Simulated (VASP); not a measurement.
# Ti4Be6Ga2H (a cell with a defect) in VASP: relaxation of the atoms with PBEsol

Aim: the relaxation of the atoms of Ti4Be6Ga2H (a cell with a defect) with PBEsol.

Program: VASP 6.6.1. These are calculated values, not measurements. Logs are shortened: lines on timing, memory, paths and dates and some standing lists are left out, and cuts for length are marked.

## 1. The cell of the first run

The cell holds a defect, 13 atoms: a = 4.715 Å, b = 4.715 Å, c = 9.430 Å, α = 59.19°, β = 59.19°, γ = 59.19°.

## 2. Relaxation of the atoms, PBEsol

The input, INCAR:

```
SYSTEM = Ti4Be6Ga2H
PREC     = Accurate       ! precision mode
ENCUT    = 520            ! plane-wave cutoff, eV
EDIFF    = 1E-7           ! SCF threshold, eV
ISMEAR   = -1             ! smearing method
SIGMA    = 0.1            ! smearing width, eV
LREAL    = .False.        ! projectors in reciprocal space
LASPH    = .True.         ! aspherical terms in the spheres
NELM     = 120            ! most SCF steps
ALGO     = Normal         ! electronic algorithm
ISIF     = 2              ! what is computed and relaxed
LWAVE    = .False.        ! write WAVECAR
LCHARG   = .False.        ! write CHGCAR
GGA      = PS             ! functional
IBRION   = 2              ! ionic algorithm
NSW      = 60             ! ionic steps
EDIFFG   = -0.03          ! ionic threshold
GGA_COMPAT= .False.      
NELMIN   = 4
```

The input, KPOINTS:

```
Automatic mesh
0
Gamma
  3 3 2
  0 0 0
```

The input, POSCAR:

```
Ti4Be6Ga2H
1.0
    2.3286808200      1.3444645000      3.8730982800
   -2.3286808200      1.3444645000      3.8730982800
    0.0000000000     -5.3778580000      7.7461965600
Ti Be Ga H
4 6 2 1
Direct
    0.1247686697      0.1247686697      0.0623843348
    0.8752313294      0.8752313294      0.4376156647
    0.1247686697      0.1247686697      0.5623843348
    0.8752313294      0.8752313294      0.9376156647
    0.0000000000      0.5000000000      0.2500000000
    0.5000000000      0.0000000000      0.2500000000
    0.5000000000      0.5000000000      0.0000000000
    0.0000000000      0.5000000000      0.7500000000
    0.5000000000      0.0000000000      0.7500000000
    0.5000000000      0.5000000000      0.5000000000
    0.5000000000      0.5000000000      0.2500000000
    0.5000000000      0.5000000000      0.7500000000
    0.0000000000      0.1250000000      0.4375000000
```

Potentials or basis: VASP PAW PBE potentials, release 64 (Ti_sv, Be, Ga_d, H).

Run with:

```
$ cat potpaw_PBE.64/Ti_sv/POTCAR potpaw_PBE.64/Be/POTCAR potpaw_PBE.64/Ga_d/POTCAR potpaw_PBE.64/H/POTCAR > POTCAR
$ mpirun -np 1 vasp_std > vasp.out
```

OUTCAR:

```text
SYSTEM = Ti4Be6Ga2H
   PREC = Accurate
   ENCUT = 520
   EDIFF = 1E-7
   ISMEAR = -1
   LREAL = .False.
   LASPH = .True.
   NELM = 120
   ISIF = 2
   GGA = PS
   IBRION = 2
   NSW = 60
   EDIFFG = -0.03
   NELMIN = 4

 ion  position               nearest neighbor table
   1  0.125  0.125  0.062-  11 2.73  11 2.73  12 2.73   4 2.86   4 2.86   2 2.86   4 2.90
   2  0.875  0.875  0.438-  13 1.56  11 2.73  11 2.73  12 2.73   3 2.86   3 2.86   1 2.86   3 2.90

   3  0.125  0.125  0.562-  13 1.56  12 2.73  12 2.73  11 2.73   2 2.86   2 2.86   4 2.86   2 2.90

   4  0.875  0.875  0.938-  12 2.73  12 2.73  11 2.73   1 2.86   1 2.86   3 2.86   1 2.90
   5  0.000  0.500  0.250-   6 2.33   6 2.33   7 2.33  10 2.33  11 2.36  11 2.36
   6  0.500  0.000  0.250-   5 2.33   5 2.33  10 2.33   7 2.33  11 2.36  11 2.36
   7  0.500  0.500  0.000-   8 2.33   9 2.33   6 2.33   5 2.33  11 2.36  12 2.36
   8  0.000  0.500  0.750-   9 2.33   9 2.33   7 2.33  10 2.33  12 2.36  12 2.36
   9  0.500  0.000  0.750-   8 2.33   8 2.33  10 2.33   7 2.33  12 2.36  12 2.36
  10  0.500  0.500  0.500-   5 2.33   6 2.33   9 2.33   8 2.33  11 2.36  12 2.36
  11  0.500  0.500  0.250-   5 2.36   6 2.36   6 2.36   5 2.36   7 2.36  10 2.36   2 2.73   2 2.73
                             1 2.73   1 2.73   4 2.73   3 2.73
  12  0.500  0.500  0.750-   8 2.36   9 2.36   9 2.36   8 2.36   7 2.36  10 2.36   4 2.73   4 2.73
                             3 2.73   3 2.73   2 2.73   1 2.73
  13  0.000  0.125  0.438-   3 1.56   2 1.56

  LATTYP: Found a base centered monoclinic cell.
 ALAT       =     8.1996280594
 B/A-ratio  =     0.5679966952
 C/A-ratio  =     0.9837991360
 COS(beta)  =    -0.3279330453

  Lattice vectors:

 A1 = (   2.3286808200,   1.3444645000,   3.8730982800)
 A2 = (  -2.3286808200,   1.3444645000,   3.8730982800)
 A3 = (   0.0000000000,  -8.0667870000,   0.0000000000)

Analysis of symmetry for initial positions (statically):
=====================================================================
 Subroutine PRICEL returns:
 Original cell was already a primitive cell.

 Routine SETGRP: Setting up the symmetry group for a
 base centered monoclinic supercell.

 Subroutine GETGRP returns: Found  1 space group operations
 (whereof  1 operations were pure point group operations)
 out of a pool of  4 trial point group operations.

The static configuration has the point symmetry C_1 .

Analysis of symmetry for dynamics (positions and initial velocities):
=====================================================================
 Subroutine PRICEL returns:
 Original cell was already a primitive cell.

 Routine SETGRP: Setting up the symmetry group for a
 base centered monoclinic supercell.

 Subroutine GETGRP returns: Found  1 space group operations
 (whereof  1 operations were pure point group operations)
 out of a pool of  4 trial point group operations.

The dynamic configuration has the point symmetry C_1 .

 Subroutine INISYM returns: Found  1 space group operations
 (whereof  1 operations are pure point group operations),
 and found     1 'primitive' translations

----------------------------------------------------------------------------------------

                                     Primitive cell

  volume of cell :     145.5121

  direct lattice vectors                    reciprocal lattice vectors
     2.328680820  1.344464500  3.873098280     0.214713840  0.123965093  0.086063743
    -2.328680820  1.344464500  3.873098280    -0.214713840  0.123965093  0.086063743
     0.000000000 -5.377858000  7.746196560     0.000000000 -0.123965093  0.043031871

  length of vectors
     4.715000471  4.715000471  9.430000945     0.262443032  0.262443032  0.131221516

  position of ions in fractional coordinates (direct lattice)
     0.124768670  0.124768670  0.062384335
     0.875231329  0.875231329  0.437615665
     0.124768670  0.124768670  0.562384335
     0.875231329  0.875231329  0.937615665
     0.000000000  0.500000000  0.250000000
     0.500000000  0.000000000  0.250000000
     0.500000000  0.500000000  0.000000000
     0.000000000  0.500000000  0.750000000
     0.500000000  0.000000000  0.750000000
     0.500000000  0.500000000  0.500000000
     0.500000000  0.500000000  0.250000000
     0.500000000  0.500000000  0.750000000
     0.000000000  0.125000000  0.437500000

  ion indices of the primitive-cell ions
   primitive index   ion index
                 1           1
                 2           2
                 3           3
                 4           4
                 5           5
                 6           6
                 7           7
                 8           8
                 9           9
                10          10
                11          11
                12          12
                13          13

----------------------------------------------------------------------------------------

 KPOINTS: Automatic mesh

Automatic generation of k-mesh.
 Grid dimensions read from file:
 generate k-points for:    3    3    2

 Generating k-lattice:

  Cartesian coordinates                     Fractional coordinates (reciprocal lattice)
     0.071571280  0.041321698  0.028687914     0.333333333  0.000000000  0.000000000
    -0.071571280  0.041321698  0.028687914     0.000000000  0.333333333  0.000000000
     0.000000000 -0.061982546  0.021515936     0.000000000  0.000000000  0.500000000

  Length of vectors
     0.087481011  0.087481011  0.065610758

  Shift w.r.t. Gamma in fractional coordinates (k-lattice)
     0.000000000  0.000000000  0.000000000

 Subroutine IBZKPT returns following result:
 ===========================================

 Found     10 irreducible k-points:

 Following reciprocal coordinates:
            Coordinates               Weight
  0.000000  0.000000  0.000000      1.000000
  0.333333 -0.000000  0.000000      2.000000
  0.000000 -0.333333 -0.000000      2.000000
  0.333333  0.333333  0.000000      2.000000
 -0.333333  0.333333  0.000000      2.000000
  0.000000  0.000000  0.500000      1.000000
  0.333333 -0.000000  0.500000      2.000000
  0.000000 -0.333333  0.500000      2.000000
  0.333333  0.333333  0.500000      2.000000
 -0.333333  0.333333  0.500000      2.000000
   k-points           NKPTS =     10   k-points in BZ     NKDIM =     10   number of bands    NBANDS=     52
   number of dos      NEDOS =    301   number of ions     NIONS =     13
   total plane-waves  NPLWV =  90720
   dimension x,y,z NGX =    36 NGY =   36 NGZ =   70
   dimension x,y,z NGXF=    72 NGYF=   72 NGZF=  140
   ions per type =               4   6   2   1
   NGX,Y,Z   is equivalent  to a cutoff of  12.69, 12.69, 12.34 a.u.
   NGXF,Y,Z  is equivalent  to a cutoff of  25.39, 25.39, 24.68 a.u.
 SYSTEM =  Ti4Be6Ga2H
   PREC   = accura    normal or accurate (medium, high low for compatibility)
   ISTART =      0    job   : 0-new  1-cont  2-samecut
   ICHARG =      2    charge: 1-file 2-atom 10-const
   ISPIN  =      1    spin polarized calculation?
   LNONCOLLINEAR =      F non collinear calculations
   LSORBIT =      F    spin-orbit coupling
   LASPH  =      T    aspherical Exc in radial PAW
   ENCUT  =  520.0 eV  38.22 Ry    6.18 a.u.   8.77  8.77 17.53*2*pi/ulx,y,z
   NELM   =    120;   NELMIN=  4; NELMDL= -5     # of ELM steps
   EDIFF  = 0.1E-06   stopping-criterion for ELM
   LREAL  =      F    real-space projection
   EDIFFG = -.3E-01   stopping-criterion for IOM
   NSW    =     60    number of steps for IOM
   IBRION =      2    ionic relax: 0-MD 1-quasi-New 2-CG
   NFREE  =      1    steps in history (QN), initial steepest desc. (CG)
   ISIF   =      2    stress and relaxation
   ISYM   =      2    0-nonsym 1-usesym 2-fastsym
   POTIM  = 0.5000    time-step for ionic-motion
   TEBEG  =    0.0;   TEEND  =   0.0 temperature during run
   PSTRESS=    0.0 pullay stress
   NELECT =      87.0000    total number of electrons
   NUPDOWN=      -1.0000    fix difference up-down
   EMIN   =  10.00;   EMAX   =-10.00  energy-range for DOS
   EFERMI =   0.00;   METHOD = LEGACY
   ISMEAR =    -1;   SIGMA  =   0.10  broadening in eV -4-tet -1-fermi 0-gaus
   EFERMI_NEDOS =   21; number of points for ismear=-14 and -15
   IALGO  =     38    algorithm
   IMIX   =      4    mixing-type and parameters
     AMIX     =   0.40;   BMIX     =  1.00
     AMIX_MAG =   1.60;   BMIX_MAG =  1.00
  volume/ion in A,a.u.               =      11.19        75.54
  Fermi-wavevector in a.u.,A,eV,Ry     =   1.379161  2.606236 25.879429  1.902084
  Thomas-Fermi vector in A             =   2.504156
   LORBIT       =      0    0 simple, 1 ext, 2 COOP (PROOUT), +10 PAW based schemes
   GGA     = PS    functional components
   LHFCALC =     F    Hartree Fock is set to
   AEXX    =    0.0000 exact exchange contribution
   IVDW    =     0    specifies the selected vdW correction
   LEPSILON=     F    determine dielectric tensor
   LRPA    =     F    only Hartree local field effects (RPA)
 conjugate gradient relaxation of ions
 non-spin polarized calculation
  energy-cutoff  :      520.00
  volume of cell :      145.51
 maximum number of plane-waves:      3941
   NGX = 17   NGY = 17   NGZ = 35

--------------------------------------- Ionic step        1  -------------------------------------------

 number of electron      86.9999997 magnetization

 Free energy of the ion-electron system (eV)
  ---------------------------------------------------
  ext. energy  EPLUGINS =         0.00000000
  ---------------------------------------------------
  free energy    TOTEN  =       -70.70519401 eV

  energy without entropy =      -70.38042209  energy(sigma->0) =      -70.54280805

------------------------ aborting loop because EDIFF is reached ----------------------------------------

  FORCE on cell =-STRESS in cart. coord.  units (eV):
  Direction    XX          YY          ZZ          XY          YZ          ZX
  --------------------------------------------------------------------------------------
  -------------------------------------------------------------------------------------
  Total       -2.1863354     -1.3427798      2.8232217     -0.2119268     -0.2004605      0.0667968
  in kB      -24.0728937    -14.7848296     31.0854025     -2.3334442     -2.2071929      0.7354743
  external PRESSURE =      -2.5907736 kB  Pullay stress =       0.0000000 kB
[... 122 lines left out ...]
  FREE ENERGIE OF THE ION-ELECTRON SYSTEM (eV)
  ---------------------------------------------------
  free  energy   TOTEN  =       -70.9975889173 eV

  energy  without entropy=      -70.6545754122  energy(sigma->0) =      -70.82608216

[... ionic steps 4 to 44 ...]

--------------------------------------- Ionic step       45  -------------------------------------------

 number of electron      87.0000003 magnetization

------------------------ aborting loop because EDIFF is reached ----------------------------------------

  FORCE on cell =-STRESS in cart. coord.  units (eV):
  Direction    XX          YY          ZZ          XY          YZ          ZX
  --------------------------------------------------------------------------------------
  -------------------------------------------------------------------------------------
  Total       -1.7871150     -1.5808427     -1.4354363      0.1225909     -0.4858197      0.5365071
  in kB      -19.6772319    -17.4060477    -15.8050339      1.3498015     -5.3491731      5.9072722
  external PRESSURE =     -17.6294378 kB  Pullay stress =       0.0000000 kB
[... 79 lines left out ...]
  energy  without entropy=      -70.9276285858  energy(sigma->0) =      -71.09061833

--------------------------------------- Ionic step       47  -------------------------------------------

 number of electron      87.0000003 magnetization

 Free energy of the ion-electron system (eV)
  ---------------------------------------------------
  ext. energy  EPLUGINS =         0.00000000
  ---------------------------------------------------
  free energy    TOTEN  =       -71.25387102 eV

  energy without entropy =      -70.92791251  energy(sigma->0) =      -71.09089176

 E-fermi :   7.3621     XC(G=0): -11.5823

 val. band max:        7.3424324608   @ k =   0.3333  -0.0000   0.0000
 cond. band min:       7.3620809047   @ k =  -0.3333   0.3333   0.0000
 fundamental gap:      0.0196484439
 Fermi energy:         7.3620598153

 k-point     1 :       0.0000    0.0000    0.0000
  band No.  band energies     occupation
      1     -48.8430      2.00000
      2     -48.8139      2.00000
      3     -48.7638      2.00000
      4     -48.7342      2.00000
      5     -25.3251      2.00000
      6     -25.3141      2.00000
[... 579 lines left out ...]
  FREE ENERGIE OF THE ION-ELECTRON SYSTEM (eV)
  ---------------------------------------------------
  free  energy   TOTEN  =       -71.2538710201 eV

  energy  without entropy=      -70.9279125091  energy(sigma->0) =      -71.09089176

 reached required accuracy - stopping structural energy minimisation
```

It took 1.9 h on 1 thread of AMD EPYC, shared host; peak memory 0.3 GiB.

Results:

- Free energy: -71.2539 eV
- Energy gained by relaxing: 42.2 meV/atom
- Ionic steps: 47
- Pressure after relaxing: -1.8 GPa
- Largest force after relaxing: 0.022 eV/Å
- Band gap on the k mesh: zero (an odd number of electrons rules out a gap without spin polarisation)

Forces on the atoms (eV/Å):
```
Ti  -0.001  0.005  0.005
Ti   0.006  0.004 -0.012
Ti  -0.002 -0.004 -0.005
Ti  -0.012  0.005  0.002
Be  -0.004 -0.008  0.001
Be   0.008 -0.007  0.001
Be  -0.005 -0.008  0.002
Be  -0.005  0.009  0.001
Be  -0.004  0.005 -0.002
Be   0.009  0.004  0.013
Ga  -0.001  0.000  0.004
Ga  -0.007  0.002  0.000
H    0.018 -0.010 -0.007
```

The path:
```csv
step,energy change (eV),largest force (eV/Å),pressure (GPa)
1,0.0000,2.1508,-0.26
3,-0.2924,0.7018,-1.24
5,-0.3983,0.3413,-1.48
7,-0.4222,0.2099,-1.50
9,-0.4283,0.0637,-1.53
11,-0.4295,0.0392,-1.54
13,-0.4301,0.0375,-1.54
15,-0.4304,0.0475,-1.54
17,-0.4307,0.0721,-1.54
19,-0.4321,0.1083,-1.55
21,-0.4418,0.2429,-1.57
23,-0.3227,1.0082,-1.32
25,-0.4553,0.3277,-1.60
27,-0.4555,0.3323,-1.60
29,-0.4559,0.3532,-1.60
31,-0.4572,0.3518,-1.60
33,-0.4631,0.3458,-1.61
35,-0.4828,0.3235,-1.65
37,-0.4888,0.5736,-1.65
39,-0.5106,0.2969,-1.70
41,-0.5354,0.2572,-1.72
43,-0.5448,0.1003,-1.75
45,-0.5481,0.0446,-1.76
47,-0.5487,0.0220,-1.76
```

Final structure:
```xyz
13
Lattice="2.3287 1.3445 3.8731 -2.3287 1.3445 3.8731 0.0000 -5.3779 7.7462" Properties=species:S:1:pos:R:3 pbc="T T T"
Ti    0.0447   -0.0240    1.4252
Ti    0.0419    0.0141   10.1908
Ti    0.0748   -2.7133    5.3495
Ti    0.0547   -2.6759   14.0424
Be   -1.1128   -0.5961    3.8360
Be   -1.0966    0.6936    7.7382
Be    0.0677   -4.0319   11.6120
Be   -1.1059   -3.3852    7.7555
Be   -1.1071   -2.0559   11.6280
Be   -0.0148   -1.3873    7.7286
Ga    0.0315   -0.0013    5.7903
Ga    0.0616   -2.6919    9.6853
H     1.4405   -0.8078    7.7920
```

Levels at points of the mesh, in eV from the Fermi level:
```csv
k point,band 42,band 43,band 44,band 45,band 46,band 47
"(0.00, 0.00, 0.00)",-0.83,-0.74,-0.44,-0.24,-0.11,2.03
"(0.00, 0.00, 0.50)",-0.62,-0.51,-0.42,0.11,0.20,2.46
```

Caveat: the k points lie up to 0.55 Å⁻¹ apart, too coarse for converged energies and pressures of a metal; the PAW data sets were made with another functional, which shifts forces and pressure a little.
